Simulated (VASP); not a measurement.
# CdCu2GeSe4: what each functional gives, and what it costs, part 4 of 4

Which functional reproduces the measured band gap of CdCu2GeSe4, and what does it cost? The start is a cell from a database of measured crystal structures.

VASP 6.6.1, plane waves and PAW; the level of theory is named at each step.

So far, least gap on mesh and path (eV): step 4 (bands, level r2SCAN, k 4×4×4) 0.244; step 5 (bands, level TB-mBJ, k 4×4×4) 0.632; step 6 (bands, level SCAN, k 4×4×4) 0.120.

**8. Bands with HSE06, k 4×4×4**

This step: HSE06; plane waves and PAW (Cd, Cu, Ge_d, Se) (VASP 6.6.1).

HSE06 mixes in a quarter of exact exchange at short range, at far higher cost; in semiconductors this cures much of the gap error, while metals seldom gain.

The input, INCAR:

```
SYSTEM = CdCu2GeSe4
PREC = Accurate
ENCUT = 410
EDIFF = 1E-06
NELM = 100
ISMEAR = 0
SIGMA = 0.02
LREAL = .FALSE.
ALGO = Normal
LHFCALC = .TRUE.
AEXX = 0.25
GGA = PE
HFSCREEN = 0.2
LASPH = .TRUE.
NBANDS = 44
PRECFOCK = Fast
LORBIT = 11
LWAVE = .FALSE.
LCHARG = .FALSE.
KPAR = 8
```

The input, POSCAR:

```
CdCu2GeSe4
1.0
   -2.8741000000      2.8741000000      5.5266500000
    2.8741000000     -2.8741000000      5.5266500000
    2.8741000000      2.8741000000     -5.5266500000
Cd Cu Ge Se
1 2 1 4
Direct
    0.0000000000      0.0000000000      0.0000000000
    0.2500000000      0.7500000000      0.5000000000
    0.7500000000      0.2500000000      0.5000000000
    0.5000000000      0.5000000000      0.0000000000
    0.4042000000      0.4042000000      0.5410000000
    0.5958000000      0.1368000000      0.0000000000
    0.8632000000      0.8632000000      0.4590000000
    0.1368000000      0.5958000000      0.0000000000
```

The input, KPOINTS:

```
Automatic mesh
0
Gamma
4 4 4
0 0 0
```

The input, KPOINTS_OPT:

```
Line mode
6
Line-mode
Reciprocal
  0.00000000   0.00000000   0.00000000 GAMMA
  0.00000000   0.00000000   0.50000000 X

  0.00000000   0.00000000   0.50000000 X
 -0.13522277   0.13522277   0.50000000 Y

 -0.13522277   0.13522277   0.50000000 Y
 -0.31761139   0.31761139   0.31761139 S

 -0.31761139   0.31761139   0.31761139 S
  0.00000000   0.00000000   0.00000000 GAMMA

  0.00000000   0.00000000   0.00000000 GAMMA
  0.50000000   0.50000000  -0.50000000 Z

  0.50000000   0.50000000  -0.50000000 Z
  0.31761139   0.68238861  -0.31761139 S1

  0.31761139   0.68238861  -0.31761139 S1
  0.00000000   0.50000000   0.00000000 N

  0.00000000   0.50000000   0.00000000 N
  0.25000000   0.25000000   0.25000000 P

  0.25000000   0.25000000   0.25000000 P
  0.50000000   0.50000000  -0.13522277 Y1

  0.50000000   0.50000000  -0.13522277 Y1
  0.50000000   0.50000000  -0.50000000 Z

  0.00000000   0.00000000   0.50000000 X
  0.25000000   0.25000000   0.25000000 P
```

PAW data sets: Cd, Cu, Ge_d and Se (PBE family, release 64).

The run starts from files that an earlier step left in the folder.

Launch:

```console
> mpirun -np 8 vasp_std
```

Log:

```text
[banner, memory and clock lines left out]
running    8 mpi-ranks, on    1 nodes
[...]
[... a notice as in an earlier step ...]

 LDA part: xc-table for (Slater+PW92), standard interpolation
 found WAVECAR, reading the header
 POSCAR, INCAR and KPOINTS ok, starting setup
[...]
reading WAVECAR
 the WAVECAR file was read successfully
 initial charge from wavefunction
 entering main loop
       N       E                     dE             d eps       ncg     rms          rms(c)
DAV:   1    -0.353565122480E+02   -0.35357E+02   -0.47350E+00  1816   0.466E+01    0.489E+00
DAV:   2    -0.350715950635E+02    0.28492E+00   -0.27108E+00  1564   0.427E+01    0.225E+00
DAV:   3    -0.351260769682E+02   -0.54482E-01   -0.34818E-01  1300   0.343E+00    0.143E+00
DAV:   4    -0.351174424368E+02    0.86345E-02   -0.73791E-02  1440   0.673E+00    0.852E-01
[...]
DAV:   8    -0.351172324256E+02    0.12597E-04   -0.68530E-05  1476   0.453E-02    0.872E-02
DAV:   9    -0.351172270739E+02    0.53517E-05   -0.10986E-05  1660   0.691E-02    0.502E-02
DAV:  10    -0.351172269131E+02    0.16084E-06   -0.62275E-06  1264   0.173E-02
   1 F= -.35117227E+02 E0= -.35117227E+02  d E =-.593965E-41
 Start KPOINTS_OPT (optional k-point list driver)
k-point batch [1-13\66]
       N       E                     dE             ncg
DAV:   1     0.515958842582E+04   -0.10729E+05     1380
DAV:   2    -0.405677509896E+04   -0.92164E+04     1148
DAV:   3    -0.561470338105E+04   -0.15579E+04     1324
DAV:   4    -0.576211801201E+04   -0.14741E+03     1416
DAV:   5    -0.576813152739E+04   -0.60135E+01     1640
DAV:   6    -0.576832556553E+04   -0.19404E+00     1600
DAV:   7    -0.576833091951E+04   -0.53540E-02     1696
DAV:   8    -0.576833108569E+04   -0.16617E-03     1536
```

Wall time 81 min (8 MPI ranks of AMD EPYC 7R43, shared host).

The run was cut off at its time limit.

More ranks or a longer limit would be the way on.

**9. Bands with HSE03, k 4×4×4**

This step: HSE03; plane waves and PAW (Cd, Cu, Ge_d, Se) (VASP 6.6.1).

HSE03, as typed here, screens exact exchange more strongly than HSE06 (HFSCREEN 0.3 against 0.2).

Changes to INCAR since step 8:

```diff
@@ -12,3 +12,3 @@
 GGA = PE
-HFSCREEN = 0.2
+HFSCREEN = 0.3
 LASPH = .TRUE.
```

POSCAR is that of step 8.

KPOINTS is that of step 8.

KPOINTS_OPT is that of step 8.

Launch:

```console
> mpirun -np 8 vasp_std
```

Log:

```text
[... set-up lines as in an earlier step ...]
 entering main loop
       N       E                     dE             d eps       ncg     rms          rms(c)
DAV:   1    -0.341953028991E+02   -0.34195E+02   -0.45907E+00  1816   0.455E+01    0.489E+00
DAV:   2    -0.338969925275E+02    0.29831E+00   -0.28104E+00  1556   0.435E+01    0.222E+00
DAV:   3    -0.339412159148E+02   -0.44223E-01   -0.31926E-01  1752   0.486E+00    0.134E+00
DAV:   4    -0.339354605739E+02    0.57553E-02   -0.53675E-02  1460   0.559E+00    0.822E-01
[...]
DAV:   8    -0.339351186761E+02    0.17800E-04   -0.45853E-05  1712   0.725E-02    0.863E-02
DAV:   9    -0.339351139255E+02    0.47506E-05   -0.13842E-05  1740   0.446E-02    0.483E-02
DAV:  10    -0.339351136140E+02    0.31148E-06   -0.38122E-06  1292   0.221E-02
   1 F= -.33935114E+02 E0= -.33935114E+02  d E =-.129029E-31
 Start KPOINTS_OPT (optional k-point list driver)
k-point batch [1-13\66]
       N       E                     dE             ncg
DAV:   1     0.518447178050E+04   -0.10705E+05     1384
DAV:   2    -0.390473706557E+04   -0.90892E+04     1148
DAV:   3    -0.544378560577E+04   -0.15390E+04     1328
DAV:   4    -0.559013541699E+04   -0.14635E+03     1424
DAV:   5    -0.559620170688E+04   -0.60663E+01     1656
DAV:   6    -0.559639892793E+04   -0.19722E+00     1600
```

Wall time 81 min (8 MPI ranks).

The run was cut off at its time limit.

More ranks or a longer limit would be the way on.

**10. Bands with PBEsol + SOC**

This step: PBEsol, spin-orbit coupling; plane waves and PAW (Cd, Cu, Ge_d, Se) (VASP 6.6.1).

Spin-orbit coupling needs spinors and the noncollinear program, where each band holds one electron.

The input, INCAR:

```
SYSTEM = CdCu2GeSe4
PREC = Accurate
ENCUT = 410
EDIFF = 1E-06
NELM = 100
ISMEAR = 0
SIGMA = 0.02
LREAL = .FALSE.
ALGO = Normal
GGA = PS
LNONCOLLINEAR = .TRUE.
MAGMOM = 0 0 0 0 0 0 0 0 0 0 0 0 0 0 0 0 0 0 0 0 0 0 0 0
NBANDS = 88
GGA_COMPAT = .FALSE.
LASPH = .TRUE.
LSORBIT = .TRUE.
LMAXMIX = 4
LORBIT = 11
LWAVE = .FALSE.
LCHARG = .FALSE.
KPAR = 8
```

POSCAR is that of step 9.

The input, KPOINTS:

```
Automatic mesh
0
Gamma
5 5 5
0 0 0
```

Changes to KPOINTS_OPT since step 9:

```diff
@@ -1,3 +1,3 @@
 Line mode
-6
+12
 Line-mode
```

Launch:

```console
> mpirun -np 8 vasp_ncl
```

Log:

```text
[... set-up lines as in an earlier step ...]
 entering main loop
       N       E                     dE             d eps       ncg     rms          rms(c)
DAV:   1     0.795549782692E+03    0.79555E+03   -0.25755E+04  5264   0.208E+03
DAV:   2     0.129022830143E+03   -0.66653E+03   -0.63040E+03  4224   0.710E+02
DAV:   3    -0.185910840171E+02   -0.14761E+03   -0.14062E+03  4824   0.227E+02
DAV:   4    -0.342556520250E+02   -0.15665E+02   -0.15352E+02  5824   0.807E+01
[...]
DAV:  15    -0.327821918192E+02    0.17010E-05   -0.31963E-05  6424   0.869E-02    0.574E-03
DAV:  16    -0.327821928888E+02   -0.10697E-05   -0.75148E-06  5672   0.323E-02    0.524E-03
DAV:  17    -0.327821928241E+02    0.64747E-07   -0.12454E-06  3320   0.221E-02
   1 F= -.32782193E+02 E0= -.32782103E+02  d E =-.179752E-03  mag=     0.0000    -0.0000    -0.0000
 Start KPOINTS_OPT (optional k-point list driver)
k-point batch [1-24\132]
       N       E                     dE             ncg
DAV:   1     0.114951041468E+05   -0.15651E+05     5336
DAV:   2    -0.428661831499E+04   -0.15782E+05     4224
DAV:   3    -0.772831965939E+04   -0.34417E+04     4800
DAV:   4    -0.806221556742E+04   -0.33390E+03     5584
[...]
DAV:   8    -0.807485103621E+04   -0.37708E-03     6168
DAV:   9    -0.807485104391E+04   -0.76980E-05     4128
DAV:  10    -0.807485104440E+04   -0.49374E-06     3200
[...]
k-point batch [121-132\132]
       N       E                     dE             ncg
DAV:   1     0.208522947890E+05   -0.13044E+05     2704
DAV:   2     0.129696599078E+05   -0.78826E+04     2120
DAV:   3     0.112356957207E+05   -0.17340E+04     2416
DAV:   4     0.110702820054E+05   -0.16541E+03     2824
[...]
DAV:   8     0.110644142295E+05   -0.18443E-03     3032
DAV:   9     0.110644142250E+05   -0.45715E-05     2144
DAV:  10     0.110644142246E+05   -0.32150E-06     1560
```

Elapsed: 13 min, on 8 MPI ranks; peak memory 8.5 GiB; 1.7 h of CPU time.

From OUTCAR (step 10):

```text
  Total       -0.4739555     -0.4739555     -0.1028640      0.0000000     -0.0000000      0.0000000
  in kB       -4.1583634     -4.1583634     -0.9025019      0.0000000     -0.0000000      0.0000000
  external PRESSURE =      -3.0730762 kB  Pullay stress =       0.0000000 kB

 POSITION                                       TOTAL-FORCE (eV/Angst)
 -----------------------------------------------------------------------------------
      0.00000      0.00000      0.00000        -0.000000      0.000000     -0.000000
      2.87410      0.00000      2.76333        -0.000000      0.000000      0.000000
      0.00000      2.87410      2.76333        -0.000000      0.000000      0.000000
      0.00000      0.00000      5.52665        -0.000000      0.000000     -0.000000
      1.55489      1.55489      1.47783        -0.191167     -0.191167      0.377771
     -1.31921      1.31921      4.04882        -0.191167      0.191167     -0.377771
      1.31921      1.31921      7.00448         0.191167      0.191167      0.377771
      1.31921     -1.31921      4.04882         0.191167     -0.191167     -0.377771
 -----------------------------------------------------------------------------------
    total drift:                               -0.000010     -0.000010     -0.000010

  FREE ENERGIE OF THE ION-ELECTRON SYSTEM (eV)
  ---------------------------------------------------
  free  energy   TOTEN  =       -32.7821928241 eV

  energy  without entropy=      -32.7820130721  energy(sigma->0) =      -32.78210295

 magnetization (x)
# of ion       s       p       d       tot
------------------------------------------
    1        0.000   0.000   0.000   0.000
    2        0.000   0.000   0.000   0.000
    3       -0.000   0.000   0.000  -0.000
    4       -0.000   0.000   0.000   0.000
    5        0.000   0.000  -0.000   0.000
    6        0.000   0.000  -0.000   0.000
    7       -0.000  -0.000   0.000  -0.000
    8       -0.000  -0.000   0.000  -0.000
--------------------------------------------------
tot         -0.000  -0.000   0.000  -0.000

 magnetization (y)
# of ion       s       p       d       tot
------------------------------------------
    1        0.000   0.000  -0.000  -0.000
    2        0.000  -0.000  -0.000  -0.000
    3        0.000  -0.000  -0.000  -0.000
    4        0.000  -0.000   0.000   0.000
    5       -0.000  -0.000   0.000  -0.000
    6        0.000   0.000  -0.000   0.000
    7        0.000   0.000  -0.000   0.000
    8       -0.000  -0.000   0.000  -0.000
--------------------------------------------------
tot          0.000  -0.000  -0.000  -0.000

 magnetization (z)
# of ion       s       p       d       tot
------------------------------------------
    1        0.000   0.000   0.000   0.000
    2        0.000   0.000  -0.000   0.000
    3       -0.000  -0.000   0.000  -0.000
    4        0.000   0.000   0.000   0.000
    5        0.000   0.000   0.000   0.000
    6        0.000   0.000  -0.000   0.000
    7        0.000   0.000   0.000   0.000
    8       -0.000  -0.000   0.000  -0.000
--------------------------------------------------
tot         -0.000   0.000  -0.000   0.000

[... 1 part as in an earlier step ...]

[... 2 further parts left out ...]
[key lines of the parts left out:]
E-fermi :   3.4355
```

Electronic bands along the path, in eV, zero at the Fermi level; # counts the bands kept:

```csv
point,#49,#50,#51,#52,#53,#54,#55,#56
Γ,-0.16,-0.16,0.00,0.00,0.00,0.00,1.66,1.66
0.45 of the way,-0.80,-0.77,-0.22,-0.20,1.07,1.09,2.28,2.31
X,-0.43,-0.43,-0.38,-0.38,0.41,0.41,1.89,1.89
0.45 of the way,-0.48,-0.45,-0.45,-0.45,0.50,0.54,1.99,2.03
Y,-0.70,-0.66,-0.50,-0.50,0.79,0.85,2.26,2.35
0.45 of the way,-0.87,-0.86,-0.59,-0.54,1.26,1.32,2.46,2.49
S,-0.95,-0.95,-0.56,-0.51,1.47,1.53,2.25,2.25
0.45 of the way,-0.80,-0.79,-0.62,-0.61,1.40,1.40,2.39,2.43
Γ,-0.16,-0.16,0.00,0.00,0.00,0.00,1.66,1.66
0.45 of the way,-0.42,-0.42,-0.37,-0.37,1.14,1.14,1.82,1.82
Z,-0.82,-0.82,-0.77,-0.77,1.39,1.39,1.95,1.95
0.55 of the way,-1.02,-1.00,-0.64,-0.60,1.46,1.48,2.07,2.08
S1,-0.95,-0.95,-0.56,-0.51,1.47,1.53,2.25,2.25
0.55 of the way,-0.99,-0.98,-0.60,-0.56,1.48,1.52,2.52,2.56
N,-0.90,-0.90,-0.80,-0.80,1.55,1.55,2.81,2.81
0.45 of the way,-0.87,-0.85,-0.74,-0.73,1.16,1.19,2.24,2.25
P,-0.62,-0.62,-0.44,-0.44,0.88,0.88,1.48,1.48
0.45 of the way,-0.62,-0.61,-0.45,-0.45,0.66,0.68,1.80,1.83
Y1,-0.70,-0.66,-0.50,-0.50,0.79,0.85,2.26,2.35
0.45 of the way,-0.97,-0.94,-0.64,-0.63,1.43,1.47,2.23,2.24
Z,-0.82,-0.82,-0.77,-0.77,1.39,1.39,1.95,1.95
jump to X,-0.43,-0.43,-0.38,-0.38,0.41,0.41,1.89,1.89
0.55 of the way,-0.60,-0.60,-0.43,-0.43,0.64,0.64,1.70,1.70
P,-0.62,-0.62,-0.44,-0.44,0.88,0.88,1.48,1.48
```

Of the projections kept (Cd, Cu, Ge, Se), the largest for each band there; the rest of the weight can lie on other orbitals:

```csv
point,#49,#50,#51,#52,#53,#54,#55,#56
Γ,Cu 0.59,Cu 0.59,Cu 0.51,Cu 0.51,Cu 0.53,Cu 0.53,Ge 0.31,Ge 0.31
X,Cu 0.66,Cu 0.66,Cu 0.58,Cu 0.58,Se 0.46,Se 0.46,Se 0.45,Se 0.45
Y,Cu 0.60,Cu 0.59,Cu 0.68,Cu 0.67,Se 0.51,Se 0.51,Se 0.46,Se 0.50
S,Cu 0.65,Cu 0.65,Cu 0.62,Cu 0.65,Se 0.54,Se 0.54,Se 0.43,Se 0.44
Γ,Cu 0.59,Cu 0.59,Cu 0.51,Cu 0.51,Cu 0.53,Cu 0.53,Ge 0.31,Ge 0.31
Z,Cu 0.71,Cu 0.71,Cu 0.74,Cu 0.74,Se 0.45,Se 0.45,Se 0.36,Se 0.36
```

There is no gap at this level: valence and conduction bands touch or overlap by little. Experiment finds 1.20 eV for the direct gap.

**11. The ladder as a table**

This step: ladder of functionals on one cell; plane waves and PAW (VASP 6.6.1).

No new run; the numbers come from the runs before.

A gap of 0 means none; cost is the wall time of each run, as given at its step, times its ranks, without the set-up around it. Results by level, by row:

```csv
level,gap (eV),least direct gap (eV),pressure (GPa),cost (core minutes)
LDA,0,-,-2.3,25.5
PBEsol,0,-,-0.32,27.2
r2SCAN,0.244,0.244,0.71,92.1
TB-mBJ,0.632,0.632,-,45.2
SCAN,0.12,0.12,0.3,96.7
PBEsol + SOC,0,-,-0.31,102
```

**12. Results**

```json
{
  "gap, LDA": "none",
  "gap, PBEsol": "none",
  "gap, r2SCAN": "0.244 eV",
  "gap, TB-mBJ": "0.632 eV",
  "gap, SCAN": "0.120 eV",
  "gap, PBEsol + SOC": "none"
}
```

What this shows: For CdCu2GeSe4, without spin-orbit coupling, the functional decides between no gap (LDA) and 0.632 eV (TB-mBJ), while across these levels the cost spans a factor of 3.8. No level that was run brings the direct gap within 0.15 eV of experiment (a bound picked here). The measured gap holds spin-orbit coupling, which only the runs so named include; it raises a p-like valence top, so a match without it is partly luck. LDA, PBEsol and PBEsol + SOC give no gap, while the others do. A closed gap counts as 0 beside experiment, though overlapping or inverted bands miss by more. All levels use one geometry, and one mesh but for spin-orbit runs, kept coarse to afford the hybrids, so no gap here is fully converged. Costs come from a shared host. Not obtained: HSE06, because the run hit its time limit. Not obtained: HSE03, because the run hit its time limit. These are single-particle gaps of a static lattice, without excitons or temperature.

Computed beside measured:

```
                  quantity  measured              LDA           PBEsol           r2SCAN           TB-mBJ             SCAN  PBEsol + spin-orbit
band gap (direct gap) (eV)       1.2  0.00 (-1.20 eV)  0.00 (-1.20 eV)  0.24 (-0.96 eV)  0.63 (-0.57 eV)  0.12 (-1.08 eV)      0.00 (-1.20 eV)
```

Measured values from arxiv:1311.6753 (2013).

How well it matches: For the band gap, of the levels listed nearest comes TB-mBJ (-0.57 eV, a clear miss) and farthest LDA (-1.20 eV, a clear miss). Local and semilocal functionals usually give gaps below the measured ones. An optical gap can lie under the band gap by the exciton's binding. Zero-point and thermal motion shift the measured gap. No cell relaxation is part of this session.

[Lines on the potential files, build, host, timing and source positions are cut from VASP's logs without a mark.]

[Logs are printed without paths, hosts, clocks, repeated set-up lines and the standing remarks that a program may print on its own settings, such as how far it seeks lower states.]

[Hosts, paths, dates, database ids (printed as entryN), source tags and the programs' standing remarks are cut or masked in the printed files.]

[A measured line is paired with the nearest computed mode of its activity, which favours agreement.]

[In band tables of VASP the shares of atoms and orbitals are scaled to a sum of 1 inside the atoms' spheres.]
